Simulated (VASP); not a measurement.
# SmCd (Pm-3m) in VASP: electric field gradients with PBE

Aim: the electric field gradients of SmCd with PBE.

Everything below comes from runs of VASP 6.6.1. Logs are shortened: lines on timing, memory, paths and dates and some standing lists are left out, and cuts for length are marked.

### 1 The undisturbed crystal

The structure is cubic, space group Pm-3m (No. 221). Conventional cell: a = 3.799 Å, b = 3.799 Å, c = 3.799 Å, α = 90.00°, β = 90.00°, γ = 90.00°. Sm (site symmetry m-3m) has 8 Cd at 3.29 Å as nearest neighbours. Around Cd (site symmetry m-3m) lie 8 Sm at 3.29 Å.

The cell comes from a database or a generator and needn't be the stable form of this composition.

### 2 Electric field gradients, PBE, collinear spin, typed start (volume scaled by 1.025, PAW files)

INCAR reads:

```
ALGO = Fast ; EDIFF = 1E-8
ENCUT = 520 ; GGA = PE
ISIF = 2 ; ISMEAR = -1
ISPIN = 2 ; LASPH = T
LCHARG = F ; LEFG = T
LMAXMIX = 6 ; LORBIT = 11
LREAL = F ; LWAVE = F
MAGMOM = 5 0 ; NBANDS = 25
NELM = 150 ; PREC = Accurate
SIGMA = 0.05
```

KPOINTS reads:

```
k-points
0
Gamma
  11 11 11
```

POSCAR reads:

```
SmCd
1.0
    3.8306877926      0.0000000000      0.0000000000
    0.0000000000      3.8306877926      0.0000000000
    0.0000000000      0.0000000000      3.8306877926
Sm Cd
1 1
Direct
    0.5000000000      0.5000000000      0.5000000000
    0.0000000000      0.0000000000      0.0000000000
```

Potentials or basis: VASP PAW PBE potentials, release 64 (Sm, Cd).

Launch:

```sh
> cat potpaw_PBE.64/Sm/POTCAR potpaw_PBE.64/Cd/POTCAR > POTCAR
> mpirun -np 1 vasp_std > vasp.out
```

OUTCAR:

```text
EDIFF = 1E-8
   ENCUT = 520
   GGA = PE
   ISIF = 2
   ISMEAR = -1
   ISPIN = 2
   LASPH = T
   LORBIT = 11
   LREAL = F
   NELM = 150
   PREC = Accurate

 ion  position               nearest neighbor table
   1  0.500  0.500  0.500-   2 3.32   2 3.32   2 3.32   2 3.32   2 3.32   2 3.32   2 3.32   2 3.32

   2  0.000  0.000  0.000-   1 3.32   1 3.32   1 3.32   1 3.32   1 3.32   1 3.32   1 3.32   1 3.32

  LATTYP: Found a simple cubic cell.
 ALAT       =     3.8306877926

  Lattice vectors:

 A1 = (   3.8306877926,   0.0000000000,   0.0000000000)
 A2 = (   0.0000000000,   3.8306877926,   0.0000000000)
 A3 = (   0.0000000000,   0.0000000000,   3.8306877926)

Analysis of symmetry for initial positions (statically):
=====================================================================
 Subroutine PRICEL returns:
 Original cell was already a primitive cell.

 Routine SETGRP: Setting up the symmetry group for a
 simple cubic supercell.

 Subroutine GETGRP returns: Found 48 space group operations
 (whereof 48 operations were pure point group operations)
 out of a pool of 48 trial point group operations.

The static configuration has the point symmetry O_h .

Analysis of symmetry for dynamics (positions and initial velocities):
=====================================================================
 Subroutine PRICEL returns:
 Original cell was already a primitive cell.

 Routine SETGRP: Setting up the symmetry group for a
 simple cubic supercell.

 Subroutine GETGRP returns: Found 48 space group operations
 (whereof 48 operations were pure point group operations)
 out of a pool of 48 trial point group operations.

The dynamic configuration has the point symmetry O_h .

Analysis of structural, dynamic, and magnetic symmetry:
=====================================================================
 Subroutine PRICEL returns:
 Original cell was already a primitive cell.

 Routine SETGRP: Setting up the symmetry group for a
 simple cubic supercell.

 Subroutine GETGRP returns: Found 48 space group operations
 (whereof 48 operations were pure point group operations)
 out of a pool of 48 trial point group operations.

The overall configuration has the point symmetry O_h .

 Subroutine INISYM returns: Found 48 space group operations
 (whereof 48 operations are pure point group operations),
 and found     1 'primitive' translations

----------------------------------------------------------------------------------------

                                     Primitive cell

  volume of cell :      56.2122

  direct lattice vectors                    reciprocal lattice vectors
     3.830687793  0.000000000  0.000000000     0.261049726  0.000000000  0.000000000
     0.000000000  3.830687793  0.000000000     0.000000000  0.261049726  0.000000000
     0.000000000  0.000000000  3.830687793     0.000000000  0.000000000  0.261049726

  length of vectors
     3.830687793  3.830687793  3.830687793     0.261049726  0.261049726  0.261049726

  position of ions in fractional coordinates (direct lattice)
     0.500000000  0.500000000  0.500000000
     0.000000000  0.000000000  0.000000000

  ion indices of the primitive-cell ions
   primitive index   ion index
                 1           1
                 2           2

----------------------------------------------------------------------------------------

 KPOINTS: k-points

Automatic generation of k-mesh.
 Grid dimensions read from file:
 generate k-points for:   11   11   11

 Generating k-lattice:

  Cartesian coordinates                     Fractional coordinates (reciprocal lattice)
     0.023731793  0.000000000  0.000000000     0.090909091  0.000000000  0.000000000
[... 61 lines left out ...]
   EDIFFG = 0.1E-06   stopping-criterion for IOM
   NSW    =      0    number of steps for IOM
   IBRION =     -1    ionic relax: 0-MD 1-quasi-New 2-CG
   NFREE  =      0    steps in history (QN), initial steepest desc. (CG)
   ISIF   =      2    stress and relaxation
   ISYM   =      2    0-nonsym 1-usesym 2-fastsym
   POTIM  = 0.5000    time-step for ionic-motion
   TEBEG  =    0.0;   TEEND  =   0.0 temperature during run
   PSTRESS=    0.0 pullay stress
   NELECT =      28.0000    total number of electrons
   NUPDOWN=      -1.0000    fix difference up-down
   EMIN   =  10.00;   EMAX   =-10.00  energy-range for DOS
   EFERMI =   0.00;   METHOD = LEGACY
   ISMEAR =    -1;   SIGMA  =   0.05  broadening in eV -4-tet -1-fermi 0-gaus
   EFERMI_NEDOS =   21; number of points for ismear=-14 and -15
   IALGO  =     68    algorithm
   IMIX   =      4    mixing-type and parameters
     AMIX     =   0.40;   BMIX     =  1.00
     AMIX_MAG =   1.60;   BMIX_MAG =  1.00
  volume/ion in A,a.u.               =      28.11       189.67
  Fermi-wavevector in a.u.,A,eV,Ry     =   1.297729  2.452353 22.913587  1.684101
  Thomas-Fermi vector in A             =   2.429103
   LORBIT       =     11    0 simple, 1 ext, 2 COOP (PROOUT), +10 PAW based schemes
   GGA     = PE    functional components
   LHFCALC =     F    Hartree Fock is set to
   AEXX    =    0.0000 exact exchange contribution
   IVDW    =     0    specifies the selected vdW correction
   LEPSILON=     F    determine dielectric tensor
   LRPA    =     F    only Hartree local field effects (RPA)
 spin polarized calculation
 RMM-DIIS sequential band-by-band and
  energy-cutoff  :      520.00
  volume of cell :       56.21
 maximum number of plane-waves:      1527
   NGX = 15   NGY = 15   NGZ = 15

 number of electron      28.0000007 magnetization       5.9568046

 Free energy of the ion-electron system (eV)
  ---------------------------------------------------
  ext. energy  EPLUGINS =         0.00000000
  ---------------------------------------------------
  free energy    TOTEN  =       -10.81031881 eV

  energy without entropy =      -10.73453070  energy(sigma->0) =      -10.77242476

 E-fermi :   2.8849     XC(G=0): -10.2085

 val. band max:        2.8846860986   @ k =   0.4545   0.1818   0.1818
 cond. band min:       2.8851412567   @ k =   0.4545   0.3636   0.1818
 fundamental gap:      0.0004551582
 Fermi energy:         2.8849486664

 spin component 1

 k-point     1 :       0.0000    0.0000    0.0000
  band No.  band energies     occupation
      1     -37.1876      1.00000
      2     -16.6706      1.00000
      3     -16.6706      1.00000
      4     -16.6706      1.00000
      5      -5.8770      1.00000
      6      -5.8770      1.00000
[... 661 lines left out ...]
     24       9.8488      0.00000
     25      10.4911      0.00000

 [... further k-points ...]

 spin component 2

 k-point     1 :       0.0000    0.0000    0.0000
  band No.  band energies     occupation
      1     -34.5924      1.00000
      2     -14.7602      1.00000
      3     -14.7602      1.00000
      4     -14.7602      1.00000
      5      -5.8606      1.00000
      6      -5.8606      1.00000
[... 661 lines left out ...]
     24      12.9892      0.00000
     25      13.7414      0.00000

 [... further k-points ...]

------------------------ aborting loop because EDIFF is reached ----------------------------------------

  FORCE on cell =-STRESS in cart. coord.  units (eV):
  Direction    XX          YY          ZZ          XY          YZ          ZX
  --------------------------------------------------------------------------------------
  -------------------------------------------------------------------------------------
  Total        0.8340867      0.8340867      0.8340867      0.0000000      0.0000000      0.0000000
  in kB       23.7734117     23.7734117     23.7734117      0.0000000      0.0000000      0.0000000
  external PRESSURE =      23.7734117 kB  Pullay stress =       0.0000000 kB

 VOLUME and BASIS-vectors are now :
 -----------------------------------------------------------------------------
  energy-cutoff  :      520.00
  volume of cell :       56.21
      direct lattice vectors                 reciprocal lattice vectors
     3.830687793  0.000000000  0.000000000     0.261049726  0.000000000  0.000000000
     0.000000000  3.830687793  0.000000000     0.000000000  0.261049726  0.000000000
     0.000000000  0.000000000  3.830687793     0.000000000  0.000000000  0.261049726

 POSITION                                       TOTAL-FORCE (eV/Angst)
 -----------------------------------------------------------------------------------
      1.91534      1.91534      1.91534         0.000000      0.000000      0.000000
      0.00000      0.00000      0.00000         0.000000      0.000000      0.000000
 -----------------------------------------------------------------------------------
    total drift:                                0.000000      0.000000      0.000000

  FREE ENERGIE OF THE ION-ELECTRON SYSTEM (eV)
  ---------------------------------------------------
  free  energy   TOTEN  =       -10.8103188088 eV

  energy  without entropy=      -10.7345307044  energy(sigma->0) =      -10.77242476

 Electric field gradients (V/A^2)
---------------------------------------------------------------------
 ion       V_xx      V_yy      V_zz      V_xy      V_xz      V_yz
---------------------------------------------------------------------
   1      -0.000     0.000    -0.000    -0.000     0.000     0.000
   2      -0.000    -0.000    -0.000     0.000    -0.000     0.000
---------------------------------------------------------------------

 Electric field gradients after diagonalization (V/A^2)
 (convention: |V_zz| > |V_xx| > |V_yy|)
----------------------------------------------------------------------
 ion       V_xx      V_yy      V_zz     asymmetry (V_yy - V_xx)/ V_zz
----------------------------------------------------------------------
   1      -0.000    -0.000     0.000       0.909
   2      -0.000    -0.000    -0.000      -0.257
----------------------------------------------------------------------

           NMR quadrupolar parameters

 Cq : quadrupolar parameter    Cq=e*Q*V_zz/h
 eta: asymmetry parameters     (V_yy - V_xx)/ V_zz
 Q  : nuclear electric quadrupole moment in mb (millibarn)
----------------------------------------------------------------------
 ion       Cq(MHz)       eta       Q (mb)
----------------------------------------------------------------------
   1       0.000       0.909       1.000
   2      -0.000      -0.257       1.000
----------------------------------------------------------------------

 total charge

# of ion       s       p       d       f       tot
--------------------------------------------------
    1        2.055   5.651   0.375   5.537  13.619
    2        0.625   0.308   9.443   0.000  10.376
--------------------------------------------------
tot          2.681   5.958   9.818   5.537  23.994

 magnetization (x)

# of ion       s       p       d       f       tot
--------------------------------------------------
    1       -0.014  -0.087   0.083   5.518   5.500
    2       -0.015   0.020   0.005   0.000   0.011
--------------------------------------------------
tot         -0.029  -0.066   0.088   5.518   5.510
```

Run time: 6.1 min. Hardware: 1 thread of AMD EPYC 9R45 (Zen 5), shared host; peak memory 0.26 GiB.

What came out:

```
Free energy                                           : -10.8103 eV
Pressure                                              : 2.4 GPa
Band gap on the k mesh                                : none (metal or under the smearing width)
Net moment                                            : 5.96 μB per cell
Site moments                                          : Sm +5.50; Cd +0.01 μB
Valence electrons inside the program's atomic spheres : Sm 13.62; Cd 10.38
```

Electric field gradients, principal values (V/Å²):
| atom | Vxx | Vyy | Vzz |
| --- | --- | --- | --- |
| 1 Sm | 0.000 | 0.000 | 0.000 |
| 2 Cd | 0.000 | 0.000 | 0.000 |

Caveat: the magnetic or orbital state may not be the lowest; spin-orbit coupling is left out, which moves the levels of the heavy elements; without U or exact exchange the f levels are misplaced, which can shift volumes.
